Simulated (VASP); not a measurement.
# TaAl3 (I4/mmm) in VASP: a series of runs

Runs on TaAl3. Level: r2SCAN. Tasks: single point.

Everything below comes from runs of VASP 6.6.1. Logs are shortened: lines on timing, memory, paths and dates and some standing lists are left out, and cuts for length are marked.

**1. The cell of the first run**

Symmetry: I4/mmm, No. 139, tetragonal system. Conventional cell: a = 3.836 Å, b = 3.836 Å, c = 8.504 Å, α = 90.00°, β = 90.00°, γ = 90.00°. Ta (site symmetry 4/mmm) has 12 Al at 2.71 to 2.86 Å within 3.6 Å. Within 3.6 Å of Al (site symmetry 4/mmm) lie 4 Ta at 2.71 Å and 8 Al at 2.86 Å. Al (site symmetry -4m2) has 8 Al at 2.71 to 2.86 Å and 4 Ta at 2.86 Å within 3.6 Å.

**2. Single point, r2SCAN**

The input, POSCAR:

```
TaAl3
1.0
   -1.9180189503      1.9180189503      4.2520887855
    1.9180189503     -1.9180189503      4.2520887855
    1.9180189503      1.9180189503     -4.2520887855
Ta Al
1 3
Direct
    0.5000000000      0.5000000000      0.0000000000
    0.0000000000      0.0000000000      0.0000000000
    0.7500000000      0.2500000000      0.5000000000
    0.2500000000      0.7500000000      0.5000000000
```

The input, INCAR.step1:

```
SYSTEM = TaAl3
PREC     = Accurate       ! precision mode
ENCUT    = 520            ! plane-wave cutoff, eV
ISMEAR   = 0              ! smearing method
SIGMA    = 0.1            ! smearing width, eV
LREAL    = .FALSE.        ! projectors in reciprocal space
LASPH    = .TRUE.         ! aspherical terms in the spheres
NELM     = 100            ! most SCF steps
NBANDS   = 18             ! bands
GGA      = PE             ! functional
ALGO     = Normal         ! electronic algorithm
EDIFF    = 1E-4           ! SCF threshold, eV
LWAVE    = .TRUE.         ! write WAVECAR
LCHARG   = .FALSE.        ! write CHGCAR
```

The input, INCAR.step2:

```
SYSTEM = TaAl3
PREC     = Accurate       ! precision mode
ENCUT    = 520            ! plane-wave cutoff, eV
EDIFF    = 1E-6           ! SCF threshold, eV
ISMEAR   = 0              ! smearing method
SIGMA    = 0.1            ! smearing width, eV
LREAL    = .FALSE.        ! projectors in reciprocal space
LASPH    = .TRUE.         ! aspherical terms in the spheres
NELM     = 100            ! most SCF steps
ALGO     = Normal         ! electronic algorithm
ISIF     = 2              ! what is computed and relaxed
LWAVE    = .FALSE.        ! write WAVECAR
LCHARG   = .TRUE.         ! write CHGCAR
METAGGA  = R2SCAN         ! meta-GGA
LMIXTAU  = .TRUE.       
LELF     = .TRUE.         ! ELF
LVHAR    = .TRUE.       
NBANDS   = 18             ! bands
ISTART   = 1
```

The input, KPOINTS:

```
regular mesh
0
G
  16 16 16
  0 0 0
```

Potentials or basis: VASP PAW PBE potentials, release 64 (Ta_pv, Al).

On the command line:

```console
> cat potpaw_PBE.64/Ta_pv/POTCAR potpaw_PBE.64/Al/POTCAR > POTCAR
> cp INCAR.step1 INCAR
> mpirun -np 1 vasp_std > vasp.out
> cp INCAR.step2 INCAR
> mpirun -np 1 vasp_std > vasp.out
```

OUTCAR:

```text
SYSTEM = TaAl3
   PREC = Accurate
   ENCUT = 520
   EDIFF = 1E-6
   ISMEAR = 0
   LREAL = .FALSE.
   LASPH = .TRUE.
   NELM = 100
   ISIF = 2
   METAGGA = R2SCAN
   ISTART = 1

 ion  position               nearest neighbor table
   1  0.500  0.500  0.000-   2 2.71   2 2.71   2 2.71   2 2.71   4 2.86   3 2.86   4 2.86   3 2.86
                             4 2.86   4 2.86   3 2.86   3 2.86
   2  0.000  0.000  0.000-   1 2.71   1 2.71   1 2.71   1 2.71   4 2.86   3 2.86   4 2.86   4 2.86
                             3 2.86   3 2.86   4 2.86   3 2.86
   3  0.750  0.250  0.500-   4 2.71   4 2.71   4 2.71   4 2.71   2 2.86   1 2.86   2 2.86   2 2.86
                             1 2.86   1 2.86   2 2.86   1 2.86
   4  0.250  0.750  0.500-   3 2.71   3 2.71   3 2.71   3 2.71   2 2.86   1 2.86   2 2.86   1 2.86
                             2 2.86   2 2.86   1 2.86   1 2.86

  LATTYP: Found a body centered tetragonal cell.
 ALAT       =     3.8360379006
 C/A-ratio  =     2.2169169835

  Lattice vectors:

 A1 = (  -1.9180189503,   1.9180189503,   4.2520887855)
 A2 = (   1.9180189503,  -1.9180189503,   4.2520887855)
 A3 = (   1.9180189503,   1.9180189503,  -4.2520887855)

Analysis of symmetry for initial positions (statically):
=====================================================================
 Subroutine PRICEL returns:
 Original cell was already a primitive cell.

 Routine SETGRP: Setting up the symmetry group for a
 body centered tetragonal supercell.

 Subroutine GETGRP returns: Found 16 space group operations
 (whereof 16 operations were pure point group operations)
 out of a pool of 16 trial point group operations.

The static configuration has the point symmetry D_4h.

Analysis of symmetry for dynamics (positions and initial velocities):
=====================================================================
 Subroutine PRICEL returns:
 Original cell was already a primitive cell.

 Routine SETGRP: Setting up the symmetry group for a
 body centered tetragonal supercell.

 Subroutine GETGRP returns: Found 16 space group operations
 (whereof 16 operations were pure point group operations)
 out of a pool of 16 trial point group operations.

The dynamic configuration has the point symmetry D_4h.

 Subroutine INISYM returns: Found 16 space group operations
 (whereof 16 operations are pure point group operations),
 and found     1 'primitive' translations

----------------------------------------------------------------------------------------

[... 93 lines left out ...]
   LASPH  =      T    aspherical Exc in radial PAW
   ENCUT  =  520.0 eV  38.22 Ry    6.18 a.u.   9.38  9.38  9.38*2*pi/ulx,y,z
   NELM   =    100;   NELMIN=  2; NELMDL=  0     # of ELM steps
   EDIFF  = 0.1E-05   stopping-criterion for ELM
   LREAL  =      F    real-space projection
   EDIFFG = 0.1E-04   stopping-criterion for IOM
   NSW    =      0    number of steps for IOM
   IBRION =     -1    ionic relax: 0-MD 1-quasi-New 2-CG
   NFREE  =      0    steps in history (QN), initial steepest desc. (CG)
   ISIF   =      2    stress and relaxation
   ISYM   =      2    0-nonsym 1-usesym 2-fastsym
   POTIM  = 0.5000    time-step for ionic-motion
   TEBEG  =    0.0;   TEEND  =   0.0 temperature during run
   PSTRESS=    0.0 pullay stress
   NELECT =      20.0000    total number of electrons
   NUPDOWN=      -1.0000    fix difference up-down
   EMIN   =  10.00;   EMAX   =-10.00  energy-range for DOS
   EFERMI =   0.00;   METHOD = LEGACY
   ISMEAR =     0;   SIGMA  =   0.10  broadening in eV -4-tet -1-fermi 0-gaus
   EFERMI_NEDOS =   21; number of points for ismear=-14 and -15
   IALGO  =     38    algorithm
   IMIX   =      4    mixing-type and parameters
     AMIX     =   0.40;   BMIX     =  1.00
     AMIX_MAG =   1.60;   BMIX_MAG =  1.00
  volume/ion in A,a.u.               =      15.64       105.56
  Fermi-wavevector in a.u.,A,eV,Ry     =   1.119340  2.115246 17.047047  1.252923
  Thomas-Fermi vector in A             =   2.255979
   LORBIT       =      0    0 simple, 1 ext, 2 COOP (PROOUT), +10 PAW based schemes
   METAGGA = R2SCAN    functional components
   LHFCALC =     F    Hartree Fock is set to
   AEXX    =    0.0000 exact exchange contribution
   IVDW    =     0    specifies the selected vdW correction
   LEPSILON=     F    determine dielectric tensor
   LRPA    =     F    only Hartree local field effects (RPA)
 non-spin polarized calculation
 Gauss-broadening in eV      SIGMA  =   0.10
  energy-cutoff  :      520.00
  volume of cell :       62.57
 maximum number of plane-waves:      1703
 NGX is ok and might be reduce to    40
   NGX = 19   NGY = 19   NGZ = 19

 number of electron      20.0000000 magnetization

 Free energy of the ion-electron system (eV)
  ---------------------------------------------------
  ext. energy  EPLUGINS =         0.00000000
  ---------------------------------------------------
  free energy    TOTEN  =       -70.28201752 eV

  energy without entropy =      -70.27893371  energy(sigma->0) =      -70.28047562

 E-fermi :   8.0931     XC(G=0): -11.9827

 val. band max:        8.0906868795   @ k =  -0.2500  -0.3125   0.2500
 cond. band min:       8.1030134933   @ k =  -0.3750  -0.4375   0.3750
 fundamental gap:      0.0123266138
 Fermi energy:         8.0930531463

 k-point     1 :       0.0000    0.0000    0.0000
  band No.  band energies     occupation
      1     -27.3634      2.00000
      2     -27.3634      2.00000
      3     -27.1821      2.00000
      4      -3.5002      2.00000
      5       3.9723      2.00000
      6       4.8577      2.00000
[... 481 lines left out ...]
      5       4.0578      2.00000
      6       4.6366      2.00000
[... 10 lines left out ...]
     17      13.5969      0.00000
     18      15.0894      0.00000

 [... further k-points ...]
[... 5 lines left out ...]
  --------------------------------------------------------------------------------------
  -------------------------------------------------------------------------------------
  Total       -0.0652867     -0.0652867     -0.0787780      0.0000000     -0.0000000     -0.0000000
  in kB       -1.6717332     -1.6717332     -2.0171917      0.0000000     -0.0000000     -0.0000000
  external PRESSURE =      -1.7868861 kB  Pullay stress =       0.0000000 kB

 VOLUME and BASIS-vectors are now :
 -----------------------------------------------------------------------------
  energy-cutoff  :      520.00
  volume of cell :       62.57
      direct lattice vectors                 reciprocal lattice vectors
    -1.918018950  1.918018950  4.252088785     0.000000000  0.260685641  0.117589266
     1.918018950 -1.918018950  4.252088785     0.260685641  0.000000000  0.117589266
     1.918018950  1.918018950 -4.252088785     0.260685641  0.260685641  0.000000000

 POSITION                                       TOTAL-FORCE (eV/Angst)
 -----------------------------------------------------------------------------------
      0.00000      0.00000      4.25209         0.000000     -0.000000      0.000000
      0.00000      0.00000      0.00000         0.000000     -0.000000      0.000000
      0.00000      1.91802      2.12604         0.000000      0.000000     -0.000000
      1.91802      0.00000      2.12604        -0.000000     -0.000000      0.000000
 -----------------------------------------------------------------------------------
    total drift:                               -0.000000     -0.000000      0.000000

  FREE ENERGIE OF THE ION-ELECTRON SYSTEM (eV)
  ---------------------------------------------------
  free  energy   TOTEN  =       -70.2820175238 eV

  energy  without entropy=      -70.2789337100  energy(sigma->0) =      -70.28047562
```

OUTCAR.step1:

```text
SYSTEM = TaAl3
   PREC = Accurate
   ENCUT = 520
   ISMEAR = 0
   LREAL = .FALSE.
   LASPH = .TRUE.
[... 738 lines left out ...]
      0.00000      0.00000      0.00000         0.000000      0.000000      0.000000
      0.00000      1.91802      2.12604        -0.000000      0.000000     -0.000000
      1.91802      0.00000      2.12604        -0.000000     -0.000000     -0.000000
 -----------------------------------------------------------------------------------
    total drift:                               -0.000000     -0.000000      0.000000

  FREE ENERGIE OF THE ION-ELECTRON SYSTEM (eV)
  ---------------------------------------------------
  free  energy   TOTEN  =       -24.3067119096 eV

  energy  without entropy=      -24.3032675027  energy(sigma->0) =      -24.30498971
```

OSZICAR.step1:

```text
N       E                     dE             d eps       ncg     rms          rms(c)
DAV:   1     0.837865969358E+02    0.83787E+02   -0.93868E+03 12652   0.964E+02
DAV:   2    -0.224138070918E+02   -0.10620E+03   -0.10355E+03 15492   0.232E+02
DAV:   3    -0.250089609990E+02   -0.25952E+01   -0.25567E+01 16326   0.320E+01
DAV:   4    -0.250359755113E+02   -0.27015E-01   -0.26971E-01 15374   0.351E+00
DAV:   5    -0.250364465475E+02   -0.47104E-03   -0.47102E-03 15816   0.486E-01    0.145E+01
DAV:   6    -0.244056019579E+02    0.63084E+00   -0.22271E+00 14492   0.891E+00    0.634E+00
DAV:   7    -0.243285609090E+02    0.77041E-01   -0.16295E-01 13710   0.218E+00    0.301E+00
DAV:   8    -0.243070983827E+02    0.21463E-01   -0.27180E-02 15520   0.118E+00    0.319E-01
DAV:   9    -0.243067329808E+02    0.36540E-03   -0.11216E-03 15556   0.217E-01    0.122E-01
DAV:  10    -0.243067119096E+02    0.21071E-04   -0.16213E-04  9566   0.900E-02
   1 F= -.24306712E+02 E0= -.24304990E+02  d E =-.344441E-02
```

Run time: 44 min. Hardware: 1 thread of AMD EPYC 7R43 (Zen 3), shared host; peak memory 0.5 GiB.

Results:

```yaml
Free_energy: -70.2820 eV
Pressure: -0.2 GPa
Band_gap_on_the_k_mesh: zero (bands 10 and 11 overlap by 0.44 eV)
```

Levels at points of the mesh, in eV from the Fermi level:
| k point | band 6 | band 7 | band 8 | band 9 | band 10 | band 11 | band 12 | band 13 | band 14 | band 15 |
| --- | --- | --- | --- | --- | --- | --- | --- | --- | --- | --- |
| (0.00, 0.00, 0.00) | -3.24 | -2.94 | -2.40 | -2.40 | 0.13 | 1.31 | 1.31 | 1.95 | 2.16 | 4.79 |
| (0.50, 0.00, 0.00) | -5.12 | -3.45 | -2.43 | -1.36 | -0.34 | 1.67 | 1.95 | 2.71 | 3.33 | 4.33 |
| (0.50, 0.50, 0.00) | -5.60 | -4.53 | -3.59 | -3.37 | -2.29 | 1.36 | 2.48 | 2.56 | 3.02 | 3.42 |
| (0.50, 0.50, 0.50) | -3.51 | -1.52 | -1.52 | -1.34 | -0.04 | -0.04 | 0.35 | 3.15 | 5.65 | 6.08 |

Caveat: the PAW data sets were made with another functional, which shifts forces and pressure a little; spin-orbit coupling is left out, which moves the levels of the heavy elements.

**3. Single point, r2SCAN**

POSCAR is that of step 2.

The input, INCAR.step1:

```
PREC     = Accurate       # precision mode
ENCUT    = 520            # plane-wave cutoff, eV
ISMEAR   = 0              # smearing method
SIGMA    = 0.1            # smearing width, eV
LREAL    = False          # projectors in reciprocal space
LASPH    = True           # aspherical terms in the spheres
NELM     = 80             # most SCF steps
NBANDS   = 18             # bands
GGA      = PE             # functional
ALGO     = Normal         # electronic algorithm
EDIFF    = 1E-4           # SCF threshold, eV
LWAVE    = True           # write WAVECAR
LCHARG   = False          # write CHGCAR
```

The input, INCAR.step2:

```
PREC     = Accurate       # precision mode
ENCUT    = 520            # plane-wave cutoff, eV
EDIFF    = 1E-6           # SCF threshold, eV
ISMEAR   = 0              # smearing method
SIGMA    = 0.1            # smearing width, eV
LREAL    = False          # projectors in reciprocal space
LASPH    = True           # aspherical terms in the spheres
NELM     = 80             # most SCF steps
ALGO     = Normal         # electronic algorithm
ISIF     = 2              # what is computed and relaxed
LWAVE    = False          # write WAVECAR
LCHARG   = False          # write CHGCAR
METAGGA  = R2SCAN         # meta-GGA
LMIXTAU  = True         
NBANDS   = 18             # bands
ISTART   = 1
```

The input, KPOINTS:

```
regular mesh
0
Gamma
  16 16 16
```

Potentials or basis: VASP PAW PBE potentials, release 64 (Ta_pv, Al).

On the command line:

```console
> cat potpaw_PBE.64/Ta_pv/POTCAR potpaw_PBE.64/Al/POTCAR > POTCAR
> cp INCAR.step1 INCAR
> mpirun -np 1 vasp_std > vasp.out
> cp INCAR.step2 INCAR
> mpirun -np 1 vasp_std > vasp.out
```

It took 43 min on 1 thread of AMD EPYC 7R43 (Zen 3), shared host; peak memory 0.49 GiB.

It converged, with:

```yaml
Free_energy: -70.2820 eV
Pressure: -0.2 GPa
Band_gap_on_the_k_mesh: zero (bands 10 and 11 overlap by 0.44 eV)
```

Levels at points of the mesh, in eV from the Fermi level:
| k point | band 6 | band 7 | band 8 | band 9 | band 10 | band 11 | band 12 | band 13 | band 14 | band 15 |
| --- | --- | --- | --- | --- | --- | --- | --- | --- | --- | --- |
| (0.00, 0.00, 0.00) | -3.24 | -2.94 | -2.40 | -2.40 | 0.13 | 1.31 | 1.31 | 1.95 | 2.16 | 4.79 |
| (0.50, 0.00, 0.00) | -5.12 | -3.45 | -2.43 | -1.36 | -0.34 | 1.67 | 1.95 | 2.71 | 3.33 | 4.33 |
| (0.50, 0.50, 0.00) | -5.60 | -4.53 | -3.59 | -3.37 | -2.29 | 1.36 | 2.48 | 2.56 | 3.02 | 3.42 |
| (0.50, 0.50, 0.50) | -3.51 | -1.52 | -1.52 | -1.34 | -0.04 | -0.04 | 0.35 | 3.15 | 5.65 | 6.08 |

Caveat: the PAW data sets were made with another functional, which shifts forces and pressure a little; spin-orbit coupling is left out, which moves the levels of the heavy elements.
